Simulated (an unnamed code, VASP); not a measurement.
## Bi2Te3 (Tellurobismuthite): VASP beside the unnamed code

One calculation is typed for both programs; each brings its own data sets. How far apart do they land? The cell is taken from a series of runs on this material, whose earlier steps may have relaxed, scaled, displaced or heated it; both programs get it as it stands.

Main program and level: unnamed code; plane waves, with VASP 6.6.1 beside it; HSE06.

## Step 1: Set-up

The structure is trigonal, space group R-3m (No. 166). The conventional cell has a = 4.386 Å, b = 4.386 Å, c = 30.497 Å, α = 90.00°, β = 90.00°, γ = 120.00°. Nearest to Bi lie 6 Te at 3.07 to 3.25 Å. Nearest to Te lie 3 Bi at 3.07 Å. Te has 6 Bi at 3.25 Å nearest. Farther neighbours and most contacts between anions are not listed.

## Step 2: unnamed code: single point, HSE06

Unnamed-code runs on PAW files that the input asks for by source.

With cell and atoms fixed, the geometry can't cause a difference; cores, projectors, grids and the points listed under the comparison can.

Input file input.yaml:

```yaml
crystal:
  lattice:
    - [2.193, 1.2661291403, 10.1656666667]
    - [-2.193, 1.2661291403, 10.1656666667]
    - [0.0, -2.5322582807, 10.1656666667]
  atoms:
    - { symbol: Bi, position: [0.6, 0.6, 0.6] }
    - { symbol: Bi, position: [0.4, 0.4, 0.4] }
    - { symbol: Te, position: [0.7905, 0.7905, 0.7905] }
    - { symbol: Te, position: [0.2095, 0.2095, 0.2095] }
    - { symbol: Te, position: [0.0, 0.0, 0.0] }
kpoints:
  mp_grid: { grid: [4, 4, 4] }
scf:
  occupations: { method: fermi_dirac, width: 0.02 }
  n_extra_bands: 8
hamiltonian:
  xc: hse06
  pseudopotentials: { kind: paw, source: dft }
output:
  forces: true
  core_levels: { shells: { Te: ["3d"], Bi: ["4f"] }, add_spin: false }
```

Started as:

```
$ dft run input.yaml --threads 4 --pin off --max-ram 14336MiB --backend cpu --events-out ev --progress --plain --runs-dir out
```

Numbers of over 12 decimals in the logs are rounded to 6 here.

The program printed:

```text
basis.fft_grid_basis auto: the FFT boxes are laid along the combinations [[1, 0, -1], [0, 1, -1], [0, 0, 1]] of the cell's own vectors, 4.386, 4.386 and 10.476 Å long. The dense box has 40×40×90 points. Along the cell's own vectors, as sized, it would have 90×90×90, 5.06 times as many. Of the 12 symmetry operations that the crystal satisfies within crystal.symmetry.tolerance (time reversal apart; of a slab, those tha [...]
scf.n_extra_bands = 8 over 47 filled bands (N_el = 94.0): the run solves 55 bands
Engine: dft, aarch64-unknown-linux-gnu
Pseudopotentials: kind: paw
Pseudopotential: Bi, paw, valence charge 23, recommended cutoff 500 eV (normal), Bi.paw
Pseudopotential: Te, paw, valence charge 16, recommended cutoff 640 eV (normal), Te.paw
Functional definition: HSE06
  parameter a = 0.25
  parameter omega = 0.11/bohr
  exchange = pbe_x - a*pbe_x_sr(omega) + a*exact_x_sr(omega)
  correlation = pbe_c
Crystal: 5 atoms, lattice volume = 169.357 Å³
Basis set: ecut = 640 eV, 6203 PW (Γ), FFT grids on a1−a3, a2−a3, a3, exchange–correlation on 80×80×180 points (8 copies of the dense FFT grid, shifted against one another)
Bands: 55, of which v1, the nominal top of the filled ones, is band 47 counted from 1 (46 counted from 0)
Symmetry: 12 space group operations
Space group: R-3m (ITA 166), of the structure as read, at distance tolerance 5.5e-5 Å
k-points: 13 of 64
Non-local potential: Bi, projectors of the file, l = 0: 3, l = 1: 3, l = 2: 3, l = 3: 2
Non-local potential: Te, projectors of the file, l = 0: 2, l = 1: 2, l = 2: 3, l = 3: 2
PAW form: soft (Blöchl's): semilocal exchange-correlation on the pseudo side does not see the compensation charge
PAW frozen core: Bi, regenerated for the run's functional, and the local potential with it (the file was generated under x = pbe(κ = 0.804, μ = 0.219515), c = pbe(β = 0.066725))
PAW frozen core: Te, regenerated for the run's functional, and the local potential with it (the file was generated under x = pbe(κ = 0.804, μ = 0.219515), c = pbe(β = 0.066725))
PAW one-centre angular grid: Bi, 590 points (default); XC on 64 Gauss nodes
PAW one-centre angular grid: Te, 590 points (default); XC on 64 Gauss nodes
Initial density: superposition of atomic densities (chi_scale 0.1, normalization cell, long waves kept (reshape's long-wave potential 0.07 eV rms))
Initial wavefunctions: pseudopotential atomic-orbital guess
Functional: x = pbe(κ = 0.804, μ = 0.219515), c = pbe(β = 0.066725), warm-up for x = pbe(κ = 0.804, μ = 0.219515) + 0.25 (exact − pbe) at short range (hse, ω = 0.207870 Å⁻¹), c = pbe(β = 0.066725); HSE06 as pw.x's `hse` composes it (authors' and Libxc's form: `xc: wpbeh`)
iter 1 solved again at ethr=6.54e-4 eV; its pass at ethr=1.00e-1 eV (dr2=6.15e-1 eV) is discarded
SCF iter   1: F=—  HF=-53095.329428 eV  |F-HF|=—  |Δ(HF+E_count)|=         —  Δρ=1.54e-2  dr2=6.05e-1  ethr=6.54e-4  ⟨swp⟩=7.3  Hψ=3850  notcnv=0
preconditioner: auto → none  [insulator: Δε(μ)=0.327 eV  Ē_g=8.470 eV  σ=0.020 eV  W_gap=1.00  n_scr=44 (ndim 8)  ℏωp=15.1 eV  f_vac=0.018  D(μ)=0.00/eV (n_scr^D=0)]
SCF iter   2: F=—  HF=-53095.262859 eV  |F-HF|=—  |Δ(HF+E_count)|=   6.66e-2  Δρ=7.72e-3  dr2=2.68e-1  ethr=6.44e-4  ⟨swp⟩=5.2  Hψ=1767  notcnv=0  defer=1
SCF iter   3: F=—  HF=-53095.311458 eV  |F-HF|=—  |Δ(HF+E_count)|=   4.86e-2  Δρ=7.07e-3  dr2=8.01e-1  ethr=2.85e-4  ⟨swp⟩=5.2  Hψ=1796  notcnv=0  defer=1  recentre
SCF iter   4: F=—  HF=-53095.234075 eV  |F-HF|=—  |Δ(HF+E_count)|=   7.74e-2  Δρ=3.83e-3  dr2=6.86e-2  ethr=2.85e-4  ⟨swp⟩=5.0  Hψ=1731  notcnv=0  defer=1
iter 5 solved again at ethr=1.18e-6 eV; its pass at ethr=7.30e-5 eV (dr2=1.11e-3 eV) is discarded
SCF iter   5: F=—  HF=-53095.231333 eV  |F-HF|=—  |Δ(HF+E_count)|=   2.74e-3  Δρ=1.02e-3  dr2=1.03e-3  ethr=1.18e-6  ⟨swp⟩=3.5  Hψ=3097  notcnv=0  defer=1
SCF iter   6: F=—  HF=-53095.231428 eV  |F-HF|=—  |Δ(HF+E_count)|=   9.54e-5  Δρ=2.51e-4  dr2=1.68e-4  ethr=1.10e-6  ⟨swp⟩=3.2  Hψ=1611  notcnv=0  defer=1
SCF iter   7: F=-53095.231409 eV  HF=-53095.231411 eV  |F-HF|=1.73e-6  |Δ(HF+E_count)|=   1.75e-5  Δρ=5.89e-5  dr2=5.57e-6  ethr=1.79e-7  ⟨swp⟩=3.0  Hψ=1523  notcnv=0
SCF 1 stopped early in 7 iterations: F = -53095.231409 eV  dr2 = 5.57e-6
  greatest PAW one-centre occupation: 1.000 electrons in one spin orbital (limit 2), on the Bi atom at site 1 (counted from 0), in its partial waves of l = 0
Initial density: handed on by an earlier stage of this run
Initial wavefunctions: those handed on with the density
[...]
SCF iter   2: F=—  HF=-53114.080143 eV  |F-HF|=—  |Δ(HF+E_count)|=   1.13e-2  Δρ=1.64e-3  dr2=4.12e-3  ethr=5.93e-8  ⟨swp⟩=5.0  Hψ=2898  notcnv=0
[...]
SCF iter   4: F=—  HF=-53114.094291 eV  |F-HF|=—  |Δ(HF+E_count)|=   2.44e-4  Δρ=6.53e-5  dr2=4.58e-5  ethr=5.93e-8  ⟨swp⟩=4.0  Hψ=1984  notcnv=0
SCF iter   5: F=—  HF=-53114.094567 eV  |F-HF|=—  |Δ(HF+E_count)|=   2.76e-4  Δρ=9.11e-5  dr2=2.00e-5  ethr=8.08e-9  ⟨swp⟩=4.9  Hψ=2205  notcnv=0
SCF iter   6: F=-53114.094563 eV  HF=-53114.094563 eV  |F-HF|=2.55e-7  |Δ(HF+E_count)|=   4.10e-6  Δρ=9.74e-6  dr2=1.56e-6  ethr=8.08e-9  ⟨swp⟩=3.0  Hψ=1546  notcnv=0
SCF 2 stopped early in 6 iterations: F = -53114.094563 eV  dr2 = 1.56e-6
[...]
Frozen-core exchange: fock
SCF iter   1: F=—  HF=-53114.094573 eV  |F-HF|=—  |Δ(HF+E_count)|=         —  Δρ=3.48e-5  dr2=5.24e-6  ethr=1.66e-7  ⟨swp⟩=4.2  Hψ=1559  notcnv=0
preconditioner: auto → none  [insulator: Δε(μ)=0.644 eV  Ē_g=9.487 eV  σ=0.020 eV  W_gap=1.00  n_scr=44 (ndim 8)  ℏωp=15.1 eV  f_vac=0.034  D(μ)=0.00/eV (n_scr^D=0)]
SCF iter   2: F=—  HF=-53114.094572 eV  |F-HF|=—  |Δ(HF+E_count)|=   9.97e-7  Δρ=1.23e-5  dr2=3.05e-7  ethr=4.89e-9  ⟨swp⟩=3.3  Hψ=1597  notcnv=0
SCF iter   3: F=—  HF=-53114.094573 eV  |F-HF|=—  |Δ(HF+E_count)|=   5.99e-7  Δρ=6.16e-6  dr2=1.32e-7  ethr=2.06e-10  ⟨swp⟩=4.2  Hψ=1741  notcnv=0
SCF iter   4: F=—  HF=-53114.094573 eV  |F-HF|=—  |Δ(HF+E_count)|=   2.46e-8  Δρ=1.07e-6  dr2=3.92e-9  ethr=1.27e-10  ⟨swp⟩=3.0  Hψ=1493  notcnv=0
SCF iter   5: F=-53114.094573 eV  HF=-53114.094573 eV  |F-HF|=2.98e-9  |Δ(HF+E_count)|=   1.55e-8  Δρ=6.72e-7  dr2=3.54e-9  ethr=4.99e-12 (applied; sched 1.86e-12)  ⟨swp⟩=4.4  Hψ=1846  notcnv=0
SCF 3 converged in 5 iterations: F = -53114.094573 eV  dr2 = 3.54e-9
  Residual-converged pass: ⟨swp⟩=3.7  Hψ=1896  notcnv=0  max |occ|·‖R‖ = 6.9e-7 eV (tolerance 7.0e-7 eV)  dr2=3.55e-9  dr2_onsite=4.46e-11  max |Δocc| = 1.3e-15
hybrid outer 2: dexx = +7.742e-7 eV, tail = 1.29e-8 eV, Δε = 2.67e-3 eV (about 6.14e-5 eV left of the loop's levels), ΔF = 4.37e-3 eV/Å (tail 1.04e-3)
Exchange kernel: α = 0.2500, screened, ω = 0.2079 Å⁻¹, Wigner–Seitz truncation, v(0) = 1041.6064 eV·Å³, q-mesh 4×4×4, nearest image of the exchange supercell L = 17.54 Å, pair-density grid 32×32×90, without the augmentation charges, whose exchange is taken in its separable form by FFT convolution over the k-point mesh (the finest that the files' search goes to), smooth part of the exact exchange by density-matrix convolution
Frozen-core exchange: fock
SCF iter   1: F=—  HF=-53114.094573 eV  |F-HF|=—  |Δ(HF+E_count)|=         —  Δρ=1.06e-6  dr2=7.03e-9  ethr=6.86e-11  ⟨swp⟩=6.3  Hψ=1698  notcnv=0
SCF iter   2: F=-53114.094573 eV  HF=-53114.094573 eV  |F-HF|=5.82e-11  |Δ(HF+E_count)|=   1.03e-9  Δρ=2.25e-7  dr2=9.01e-11  ethr=7.07e-12  ⟨swp⟩=2.6  Hψ=1346  notcnv=0
SCF 4 converged in 2 iterations: F = -53114.094573 eV  dr2 = 9.01e-11
  Residual-converged pass: ⟨swp⟩=4.0  Hψ=1920  notcnv=0  max |occ|·‖R‖ = 6.9e-7 eV (tolerance 7.0e-7 eV)  dr2=8.08e-11  dr2_onsite=4.41e-12  max |Δocc| = 4.4e-17
hybrid outer 3: dexx = +1.453e-10 eV, tail = 1.89e-10 eV, Δε = 5.61e-5 eV (about 8.50e-6 eV left of the loop's levels), ΔF = 9.70e-6 eV/Å (tail 1.68e-4)
── core hole 1/3: 4f of Bi 0 ──
── 4f of Bi 0: 148.208 eV over the cell without the hole, in 28 iterations ──
── core hole 2/3: 3d of Te 2 ──
── 3d of Te 2: 563.108 eV over the cell without the hole, in 25 iterations ──
── core hole 3/3: 3d of Te 4 ──
── 3d of Te 4: 562.925 eV over the cell without the hole, in 22 iterations ──
hybrid SCF converged: 3 outer / 13 inner (+7 warm-up), last move |dexx| = 1.45e-10 eV, tail = 1.89e-10 eV
Stability not checked: this state was not tested for a lower state beside it, because the functional holds exact exchange (a hybrid, or Hartree-Fock), whose exchange loop this test does not read (fock_operator; see scf.lower_state_search)
Free energy (F): -53114.094573 eV
Frozen-core exchange: fock
Harris-Foulkes:  -53114.094573 eV  (|F-HF|=5.82e-11)
Internal energy: -53114.094573 eV  (E = F + TS)
E sigma→0 (E₀):  -53114.094573 eV
Fermi energy:    10.378752 eV
--- Per-component energies (eV) ---
  E_band       = -2703.548229
  E_kinetic    = 2903.097912
  E_local      = -16700.832668  (includes V_loc(G=0)·N_el)
  E_nonlocal   = 1486.828025
  E_hartree    = 6475.595643
  E_xc         = -2134.239682
  E_vxc        = -895.409486  (∫ρ·V_xc dr)
  E_exx        = -328.664733  (= α·E_x^exact, valence–valence)
  E_paw        = -33656.156574  (= ΣΔE_a)
  E_vpaw       = -1791.094077  (= ΣTr[D̂ρ^β])
  E_aug_tail   = 0.000618  (compensation charges beyond the density's cutoff)
  E_ewald      = -11155.840286
  E_core_change = -3.882830  (= ΣΔE_core)
  E_smearing   = -0.000000  (= −TS)
  E_closure    = 0.000002  (closes the sum)
  Σ components = -53114.094573   (vs F -53114.094573, Δ=7.28e-12)
--- Forces (eV/Å), atoms counted from 1 ---
  atom   1  Bi     0.00000000     0.00000000    -0.16382178
  atom   2  Bi     0.00000000    -0.00000000     0.16382178
  atom   3  Te     0.00000000     0.00000000    -0.38445786
  atom   4  Te     0.00000000    -0.00000000     0.38445786
  atom   5  Te    -0.00000000    -0.00000000    -0.00000000
  max |Σ_I F_I| component: 1.11e-16 eV/Å
--- Band table (eV; the first three rows and the last of 13) ---
  k-point 0: bands = [... 43 lower, 8.0941, 9.0111, 9.0111, 10.0566, 10.7009, 10.9888, 10.9888]
  k-point 1: bands = [... 43 lower, 7.8603, 8.8905, 9.0691, 9.3742, 11.4253, 11.8667, 11.8802]
  k-point 2: bands = [... 43 lower, 6.7662, 7.3637, 8.9543, 9.4757, 10.9759, 11.4341, 13.2874]
  k-point 12: bands = [... 43 lower, 8.4536, 8.7044, 8.7044, 9.6325, 11.2224, 11.5065, 11.5065]
  guard bands above this table: 5 of the run's 55 bands. The solve was not asked for them (output.publish_guard_bands: true or output.eigenvalues: true publishes all)
--- Core levels from the valence top, as differences alone (the bands leave a gap at the count of the electrons; a hole's nearest image at 4.4 Å) ---
  the holes have no spin, as output.core_levels.add_spin types it
  atom         alike  shell      binding/eV   shift/eV difference/eV images/eV   SCF
  Bi 0             2     4f               –     +0.000       148.208         –    28
  Te 2             2     3d               –     +0.000       563.108         –    25
  Te 4             1     3d               –     -0.183       562.925         –    22
  the dataset of Bi with a 4f hole: scattering error 0.007 eV; free atom: Dirac core, large and small components
  the two lines of Bi's 4f: 4f5/2 +3.001 eV and 4f7/2 -2.251 eV off its levels, 3 : 4 in strength
  the dataset of Te with a 3d hole: scattering error 0.002 eV; free atom: Dirac core, large and small components
  the two lines of Te's 3d: 3d3/2 +6.212 eV and 3d5/2 -4.141 eV off its levels, 2 : 3 in strength
  the highest filled level without a hole stands at 10.0566 eV, at the point (0.0000, 0.0000, 0.0000)
  the images' leading term is +2.3159 eV over the dielectric constant and drops out of the shifts between sites that screen alike; how each hole's potential is aligned does not: type output.core_levels.eps_inf
```

The job ended after 7.9 min (4 threads of Arm Neoverse V1, shared host; peak memory 9.5 GiB).

In the SCF lines HF is the Harris–Foulkes energy and dr2 the Hartree energy of the density residual, in eV; the loop may stop once dr2 is under the threshold and the program's other checks hold. Hψ counts applications of the Hamiltonian.

(Part 1 of 2 ends here.)

[Lines on the potential files, build, host, timing and source positions are cut from VASP's logs without a mark.]

[Logs are printed without paths, hosts, clocks, repeated set-up lines and the standing remarks that a program may print on its own settings, such as how far it seeks lower states.]

[Hosts, paths, dates, database ids (printed as entryN), source tags and the programs' standing remarks are cut or masked in the printed files.]

[VASP runs that did not converge can be left out without a line of their own.]
